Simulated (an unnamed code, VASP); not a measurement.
**B (Boron) in two plane-wave programs**

Wanted: the spread between two codes on one cell, functional and k mesh. The cell is taken from a series of runs on this material, whose earlier steps may have relaxed, scaled, displaced or heated it; both programs get it as it stands.

Calculated with the unnamed code; plane waves, with VASP 6.6.1 beside it; PBE0.

## (1) Set-up

It takes space group R-3m (No. 166, trigonal). The conventional cell has a = 4.918 Å, b = 4.918 Å, c = 12.581 Å, α = 90.00°, β = 90.00°, γ = 120.00°. B has 6 B at 1.67 to 1.81 Å nearest. Nearest to B lie 5 B at 1.79 to 1.81 Å.

## (2) the unnamed code: G0W0 gap, PBE0

The unnamed code runs on its default PAW (the set named soft_2) files.

Quasiparticle shifts depend on high empty states and on the cores, so they are the hardest test of two PAW sets.

Contents of input.yaml:

```yaml
crystal:
  lattice:
    - [2.45895, 1.4196754444, 4.1935]
    - [-2.45895, 1.4196754444, 4.1935]
    - [0.0, -2.8393508888, 4.1935]
  atoms:
    - { symbol: B, position: [0.01019, 0.65361, 0.01019] }
    - { symbol: B, position: [0.01019, 0.01019, 0.65361] }
    - { symbol: B, position: [0.65361, 0.01019, 0.01019] }
    - { symbol: B, position: [0.98981, 0.34639, 0.98981] }
    - { symbol: B, position: [0.34639, 0.98981, 0.98981] }
    - { symbol: B, position: [0.98981, 0.98981, 0.34639] }
    - { symbol: B, position: [0.22118, 0.6306, 0.22118] }
    - { symbol: B, position: [0.22118, 0.22118, 0.6306] }
    - { symbol: B, position: [0.6306, 0.22118, 0.22118] }
    - { symbol: B, position: [0.77882, 0.3694, 0.77882] }
    - { symbol: B, position: [0.3694, 0.77882, 0.77882] }
    - { symbol: B, position: [0.77882, 0.77882, 0.3694] }
kpoints:
  mp_grid: { grid: [4, 4, 4] }
hamiltonian:
  xc: pbe0
scf:
  occupations: { method: fixed }
gw:
  n_empty_bands: 564
  ecut_chi: 200.0
  qp_bands: [v4, c4]
  qp_kpoints: band_edges
  screening: { model: contour_deformation }
```

On the command line:

```bash
$ dft run input.yaml --threads 3 --pin off --max-ram 64512MiB --backend cuda --devices 1 --max-vram 24GiB --events-out ev --progress --plain --runs-dir out
```

Numbers of over 12 decimals in the logs are rounded to 6 here.

The log of the run:

```text
GPUs: using 1 of 1 available (devices: 1).
Engine: dft, x86_64-unknown-linux-gnu
Pseudopotentials: kind: paw
Pseudopotential: B, paw, valence charge 3, recommended cutoff 420 eV (normal), B.paw
Functional definition: PBE0
  parameter a = 0.25
  parameter kappa = 0.804
  parameter beta = 0.066725
  exchange = (1 - a)*pbe_x(kappa = kappa, mu = beta*pi^2/3) + a*exact_x
  correlation = pbe_c(beta = beta)
davidson cushion auto → on  (no smearing: the cushion is to keep the highest requested band from converging to the state above it; pin scf.eigensolver.cushion to override)
device memory: the entry about to start is reckoned to put 0.9 GiB on a device that reports 67.4 GiB free (of which the cap on the GPU budget leaves the run 24.0 GiB)
GPU FFT provider: cuFFT
GPU libraries: cuBLAS 13.8.2, cuFFT 12.4.0, cuSOLVER 12.3.4
Crystal: 12 atoms, lattice volume = 87.835 Å³
Basis set: ecut = 420 eV, 1731 PW (Γ)
Bands: 30, of which v1, the nominal top of the filled ones, is band 18 counted from 1 (17 counted from 0)
Symmetry: 12 space group operations
Space group: R-3m (ITA 166), of the structure as read, at distance tolerance 4.4e-5 Å
k-points: 13 of 64
Non-local potential: B, projectors of the file, l = 0: 2, l = 1: 2, l = 2: 1
PAW form: soft (Blöchl's): semilocal exchange-correlation on the pseudo side does not see the compensation charge
PAW frozen core: B, regenerated for the run's functional, and the local potential with it (the file was generated under x = pbe(κ = 0.804, μ = 0.219515), c = pbe(β = 0.066725))
PAW one-centre angular grid: B, 110 points (default); XC on 64 Gauss nodes
Initial density: superposition of atomic densities (neutral atoms: chi_scale 0, normalization atom), corrected by the library's trained network
Initial wavefunctions: pseudopotential atomic-orbital guess
GPU buffer pool allocated for 46656 grid points (all kernels)
GPU transforms: local potential and band sums: pruned to the plane-wave sphere, on 36×36×36
Functional: x = pbe(κ = 0.804, μ = 0.219515), c = pbe(β = 0.066725), warm-up for x = 0.75 pbe(κ = 0.804, μ = 0.219515) + 0.25 exact, c = pbe(β = 0.066725)
SCF iter   1: F=—  HF=-1870.942823 eV  |F-HF|=—  |Δ(HF+E_count)|=         —  Δρ=6.63e-3  dr2=3.55e-2  ethr=1.77e-3  ⟨swp⟩=7.6  Hψ=2020  notcnv=0
preconditioner: auto → none  [insulator: Δε(μ)=1.492 eV  Ē_g=12.297 eV  n_scr=14 (ndim 8)  ℏωp=23.8 eV  f_vac=0.000]
SCF iter   2: F=—  HF=-1870.934027 eV  |F-HF|=—  |Δ(HF+E_count)|=   8.80e-3  Δρ=2.88e-3  dr2=4.35e-3  ethr=9.87e-5  ⟨swp⟩=3.9  Hψ=1001  notcnv=0  defer=1
SCF iter   3: F=—  HF=-1870.934222 eV  |F-HF|=—  |Δ(HF+E_count)|=   1.95e-4  Δρ=7.00e-4  dr2=5.92e-4  ethr=1.21e-5  ⟨swp⟩=3.1  Hψ=990  notcnv=0
iter 4 solved again at ethr=1.29e-7 eV; its pass at ethr=1.64e-6 eV (dr2=4.64e-5 eV) is discarded
SCF iter   4: F=-1870.934171 eV  HF=-1870.934172 eV  |F-HF|=1.42e-6  |Δ(HF+E_count)|=   5.03e-5  Δρ=2.87e-4  dr2=4.68e-5  ethr=1.29e-7  ⟨swp⟩=2.7  Hψ=1974  notcnv=0
SCF 1 stopped early in 4 iterations: F = -1870.934171 eV  dr2 = 4.68e-5
  greatest PAW one-centre occupation: 0.547 electrons in one spin orbital (limit 2), on the B atom at site 5 (counted from 0), in its partial waves of l = 0
device memory: the entry about to start is reckoned to put 1.6 GiB (of the 1.7 GiB reckoned in all, the device holds 0.1 GiB already) on a device that reports 67.3 GiB free (of which the cap on the GPU budget leaves the run 23.9 GiB)
GPU FFT provider: cuFFT
GPU libraries: cuBLAS 13.8.2, cuFFT 12.4.0, cuSOLVER 12.3.4
Initial density: handed on by an earlier stage of this run
Initial wavefunctions: those handed on with the density
GPU buffer pool allocated for 46656 grid points (all kernels)
GPU transforms: local potential and band sums: pruned to the plane-wave sphere, on 36×36×36
Functional: x = 0.75 pbe(κ = 0.804, μ = 0.219515) + 0.25 exact, c = pbe(β = 0.066725)
Exchange kernel: α = 0.2500, full range, Wigner–Seitz truncation, v(0) = 10958.6185 eV·Å³, q-mesh 4×4×4, nearest image of the exchange supercell L = 19.67 Å, pair-density grid 20×20×20, without the augmentation charges, whose exchange is taken in its separable form by FFT convolution over the k-point mesh (sized by the pseudopotential files, 27×27×30 at the most), smooth part of the exact exchange by density-matrix convolution in up to 1.37 GiB of GPU memory as planned if the GPU has room (build and FFT work areas not counted)
Frozen-core exchange: fock
SCF iter   1: F=—  HF=-1872.859379 eV  |F-HF|=—  |Δ(HF+E_count)|=         —  Δρ=5.09e-3  dr2=1.64e-2  ethr=1.30e-6  ⟨swp⟩=7.6  Hψ=2173  notcnv=0
preconditioner: auto → none  [insulator: Δε(μ)=2.617 eV  Ē_g=14.836 eV  n_scr=14 (ndim 8)  ℏωp=23.8 eV  f_vac=0.000]
SCF iter   2: F=—  HF=-1872.852661 eV  |F-HF|=—  |Δ(HF+E_count)|=   6.72e-3  Δρ=2.21e-3  dr2=3.62e-3  ethr=1.30e-6  ⟨swp⟩=4.5  Hψ=1464  notcnv=0
[...]
ik  band        ε_KS         Σx   Σc(E_QP)       V_xc       Z   E_QP_lin       E_QP  E_QP is
     0    15      6.7297   -15.4780     1.2332   -14.2384  0.8173     6.7233     6.7233  root
     0    16      7.0812   -17.1784     1.8178   -15.3899  0.8111     7.1105     7.1105  root
     0    17      7.0812   -17.1784     1.8178   -15.3899  0.8111     7.1105     7.1105  root
     0    18      7.9122   -15.5461     0.7614   -14.8463  0.8219     7.9738     7.9738  root
     0    19     10.9980    -7.8321    -3.6508   -11.1299  0.8347    10.6455    10.6450  root
     0    20     14.5666    -7.1675    -5.3589   -12.1419  0.8005    14.1835    14.1821  root
     0    21     14.5666    -7.1675    -5.3589   -12.1419  0.8005    14.1835    14.1821  root
     0    22     14.6348    -8.1837    -4.8252   -12.6795  0.8104    14.3064    14.3054  root
     1    15      5.5354   -17.3134     2.1452   -15.2096  0.8023     5.5769     5.5769  root
     1    16      5.9075   -16.3205     1.4675   -14.9442  0.8112     5.9985     5.9986  root
     1    17      6.4439   -16.4937     1.6199   -14.9100  0.8125     6.4801     6.4802  root
     1    18      7.3127   -16.9821     1.6545   -15.3572  0.8135     7.3423     7.3423  root
     1    19     11.6632    -7.6047    -4.0973   -11.3598  0.8271    11.3215    11.3209  root
     1    20     13.0721    -7.9966    -4.3818   -12.0339  0.8229    12.7284    12.7277  root
     1    21     13.8010    -7.8475    -4.8452   -12.3450  0.8120    13.4541    13.4533  root
     1    22     14.9242    -7.4125    -5.2933   -12.2900  0.8002    14.5102    14.5085  root
     2    15      5.3365   -15.7672     1.4443   -14.3459  0.8129     5.3596     5.3596  root
     2    16      6.0432   -16.4347     1.6975   -14.8251  0.8093     6.1310     6.1311  root
     2    17      6.4289   -15.6786     1.2520   -14.5247  0.8155     6.5270     6.5271  root
     2    18      7.3487   -17.2398     1.7551   -15.5036  0.8124     7.3675     7.3675  root
     2    19     11.5464    -8.7412    -3.9299   -12.3493  0.8241    11.2251    11.2246  root
     2    20     13.0410    -8.0123    -4.8493   -12.4703  0.8129    12.6506    12.6496  root
     2    21     13.4525    -7.6081    -4.5856   -11.8468  0.8193    13.1064    13.1057  root
     2    22     14.6857    -8.0258    -4.7861   -12.4026  0.8181    14.2776    14.2764  root
[...]
12    15      5.0140   -15.8529     1.6539   -14.3071  0.8085     5.1219     5.1220  root
    12    16      6.2525   -15.5200     1.2395   -14.3614  0.8158     6.3334     6.3334  root
    12    17      6.2525   -15.5200     1.2395   -14.3614  0.8158     6.3334     6.3334  root
    12    18      8.3218   -15.4570     0.5904   -14.9053  0.8235     8.3605     8.3605  root
    12    19     12.3280    -7.8247    -4.1746   -11.7094  0.8242    12.0386    12.0381  root
    12    20     12.4965    -8.4097    -4.1844   -12.3164  0.8233    12.2192    12.2188  root
    12    21     12.4965    -8.4097    -4.1844   -12.3164  0.8233    12.2192    12.2188  root
    12    22     14.9858    -7.2567    -5.5682   -12.3834  0.7934    14.5463    14.5442  root
```

It took 87 s on 1 × NVIDIA H100 80GB HBM3 (shared by up to 3 runs) with 3 threads of AMD EPYC 7R13 (Zen 3), shared host.

Reading the cycles: dr2 is the Hartree energy of the density residual (eV), the measure of convergence; HF is the Harris–Foulkes estimate of the energy, which meets the free energy F at convergence.

[end of part 1 of 2]

[Lines on the potential files, build, host, timing and source positions are cut from VASP's logs without a mark.]

[Logs are printed without paths, hosts, clocks, repeated set-up lines and the standing remarks that a program may print on its own settings, such as how far it seeks lower states.]

[Hosts, paths, dates, database ids (printed as entryN), source tags and the programs' standing remarks are cut or masked in the printed files.]

[VASP runs that did not converge can be left out without a line of their own.]
